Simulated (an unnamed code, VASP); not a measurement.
# InAs in two plane-wave programs, part 3 of 3

One calculation is typed for both programs; each brings its own data sets. How far apart do they land? The cell is taken from a series of runs on this material, whose earlier steps may have relaxed, scaled, displaced or heated it; both programs get it as it stands.

VASP 6.6.1 and the unnamed code.

So far: The structure; the unnamed code: zone-centre phonons, LDA; VASP: zone-centre phonons, LDA.

**3. VASP: zone-centre phonons, LDA (continued)**

Level of this step: LDA; plane waves and PAW (As, In_d) (VASP).

Numbers of over 12 decimals in the logs are rounded to 6 here.

OUTCAR, selected parts (step 3):

```text
ion  position               nearest neighbor table
   1  0.750  0.750  0.750-   2 2.64   2 2.64   2 2.64   2 2.64
   2  0.000  0.000  0.000-   1 2.64   1 2.64   1 2.64   1 2.64

  LATTYP: Found a trigonal (rhomboedric) cell.
 ALAT       =     4.3163292504
 COS(alpha) =     0.4997836574

 Subroutine GETGRP returns: Found  6 space group operations
 (whereof  6 operations were pure point group operations)

The static configuration has the point symmetry C_3v.

   k-points           NKPTS =   1728   k-points in BZ     NKDIM =   1728   number of bands    NBANDS=     15

   dimension x,y,z NGX =    32 NGY =   32 NGZ =   32
   dimension x,y,z NGXF=    64 NGYF=   64 NGZF=   64

   ENCUT  =  500.0 eV  36.75 Ry    6.06 a.u.   7.87  7.87  7.87*2*pi/ulx,y,z

   NELECT =      18.0000    total number of electrons

 k-points in reciprocal lattice and weights: Points of the shifted mesh
   0.04166667  0.04166667  0.04166667       0.001
   0.04166667  0.04166667  0.12500000       0.001
   0.04166667  0.04166667  0.20833333       0.001
   0.04166667  0.04166667  0.29166667       0.001
   0.04166667  0.04166667  0.37500000       0.001
   0.04166667  0.04166667  0.45833333       0.001
   0.04166667  0.04166667  0.54166667       0.001
   0.04166667  0.04166667  0.62500000       0.001
   0.04166667  0.04166667  0.70833333       0.001
[...]
0.95833333  0.95833333  0.87500000       0.001
   0.95833333  0.95833333  0.95833333       0.001

 average (electrostatic) potential at core
       1 -53.3833       2 -96.3626

  Total       -0.7145577     -0.7145577     -0.7145577      0.0003332      0.0003332      0.0003332
  in kB      -20.1269652    -20.1269652    -20.1269652      0.0093855      0.0093855      0.0093855
  external PRESSURE =     -20.1269652 kB  Pullay stress =       0.0000000 kB

  energy-cutoff  :      500.00
  volume of cell :       56.88
      direct lattice vectors                 reciprocal lattice vectors
    -0.000660265  3.052105647  3.052105647    -0.163768178  0.163803614  0.163803614
     3.052105647 -0.000660265  3.052105647     0.163803614 -0.163768178  0.163803614
     3.052105647  3.052105647 -0.000660265     0.163803614  0.163803614 -0.163768178

 POSITION                                       TOTAL-FORCE (eV/Angst)
 -----------------------------------------------------------------------------------
      4.57745      4.57745      4.57745         0.000080      0.000080      0.000080
      0.00021      0.00021      0.00021        -0.000080     -0.000080     -0.000080
 -----------------------------------------------------------------------------------
    total drift:                                0.000013      0.000013      0.000013

 Eigenvectors and eigenvalues of the dynamical matrix
 ----------------------------------------------------

   1 f  =    6.151182 THz    38.649017 2PiTHz  205.181351 cm-1    25.439234 meV
             X         Y         Z           dx          dy          dz
      4.577453  4.577453  4.577453     0.449371    0.449371    0.449371
      0.000210  0.000210  0.000210    -0.362490   -0.362490   -0.362490

   2 f  =    6.145869 THz    38.615633 2PiTHz  205.004118 cm-1    25.417260 meV
             X         Y         Z           dx          dy          dz
      4.577453  4.577453  4.577453     0.317736    0.317736   -0.635472
      0.000210  0.000210  0.000210    -0.256341   -0.256341    0.512681

   3 f  =    6.145869 THz    38.615633 2PiTHz  205.004118 cm-1    25.417260 meV
             X         Y         Z           dx          dy          dz
      4.577453  4.577453  4.577453    -0.550335    0.550335   -0.000000
      0.000210  0.000210  0.000210     0.443995   -0.443995   -0.000000

   4 f/i=    0.003770 THz     0.023686 2PiTHz    0.125746 cm-1     0.015591 meV
             X         Y         Z           dx          dy          dz
      4.577453  4.577453  4.577453     0.472026   -0.409290   -0.062736
      0.000210  0.000210  0.000210     0.585080   -0.507318   -0.077762

   5 f/i=    0.003770 THz     0.023686 2PiTHz    0.125746 cm-1     0.015591 meV
             X         Y         Z           dx          dy          dz
      4.577453  4.577453  4.577453     0.200083    0.308745   -0.508828
      0.000210  0.000210  0.000210     0.248004    0.382692   -0.630696

   6 f/i=    0.004183 THz     0.026283 2PiTHz    0.139534 cm-1     0.017300 meV
             X         Y         Z           dx          dy          dz
      4.577453  4.577453  4.577453    -0.362490   -0.362490   -0.362490
      0.000210  0.000210  0.000210    -0.449371   -0.449371   -0.449371

 ELASTIC MODULI CONTR FROM IONIC RELAXATION (kBar)
 Direction    XX          YY          ZZ          XY          YZ          ZX
 --------------------------------------------------------------------------------
 XX          -0.0024      0.0010      0.0010     -0.1028      0.6149     -0.2307
 YY           0.0010     -0.0024      0.0010     -0.2307     -0.1028      0.6149
 ZZ           0.0010      0.0010     -0.0024      0.6149     -0.2307     -0.1028
 XY          -0.1028     -0.2307      0.6149   -183.0555      1.0715      1.0715
 YZ           0.6149     -0.1028     -0.2307      1.0715   -183.0555      1.0715
 ZX          -0.2307      0.6149     -0.1028      1.0715      1.0715   -183.0555
 --------------------------------------------------------------------------------
```

**4. Differences**

Known differences besides the potentials themselves: the two LDA forms differ slightly; the data sets hold 28 valence electrons in the unnamed code (on its PAW soft_1 files) and 18 in VASP; the cutoff is 420 eV in the unnamed code and 500 eV in VASP; VASP's log shows a relativistic correction to its local exchange, the unnamed code's none. Total energies have different zeros and are not compared.

Both answers:

```csv
quantity,unnamed code,VASP,difference
optical mode 1 to 2 (cm⁻¹),204.1,205.0,-0.43 %
optical mode 3 (cm⁻¹),204.3,205.2,-0.41 %
```

Modes are paired by rising frequency, not by their patterns, so a pair may set unlike modes beside each other; they are those without the splitting of longitudinal modes.

**5. Summary of results**

```
r.m.s. difference of the optical zone-centre modes, each program's sorted by frequency (zone-centre phonons, LDA) : 0.86 cm⁻¹
```

What this shows: The r.m.s. difference of the optical zone-centre modes, each program's sorted by frequency is 0.86 cm⁻¹ (zone-centre phonons, LDA). The data sets hold unlike numbers of valence electrons (28 in the unnamed code and 18 in VASP), so part of the differences may come from the potentials. How closely two codes agree says nothing of how well the functional describes the real material.

Run times and hardware (DFPT phonons, LDA, InAs, 2 atoms, k-mesh 12×12×12), on shared hosts:

| program | cutoff | hardware | wall time |
| --- | --- | --- | --- |
| VASP | 500 eV | 2 MPI ranks of Intel Xeon Platinum 8375C at 2.90GHz (Ice Lake) | not given |
| unnamed code | 420 eV | 4 threads of AMD EPYC 7B13 (Zen 3) | 29 s |

[Lines on the potential files, build, host, timing and source positions are cut from VASP's logs without a mark.]

[Logs are printed without paths, hosts, clocks, repeated set-up lines and the standing remarks that a program may print on its own settings, such as how far it seeks lower states.]

[Hosts, paths, dates, database ids (printed as entryN), source tags and the programs' standing remarks are cut or masked in the printed files.]

[VASP runs that did not converge can be left out without a line of their own.]
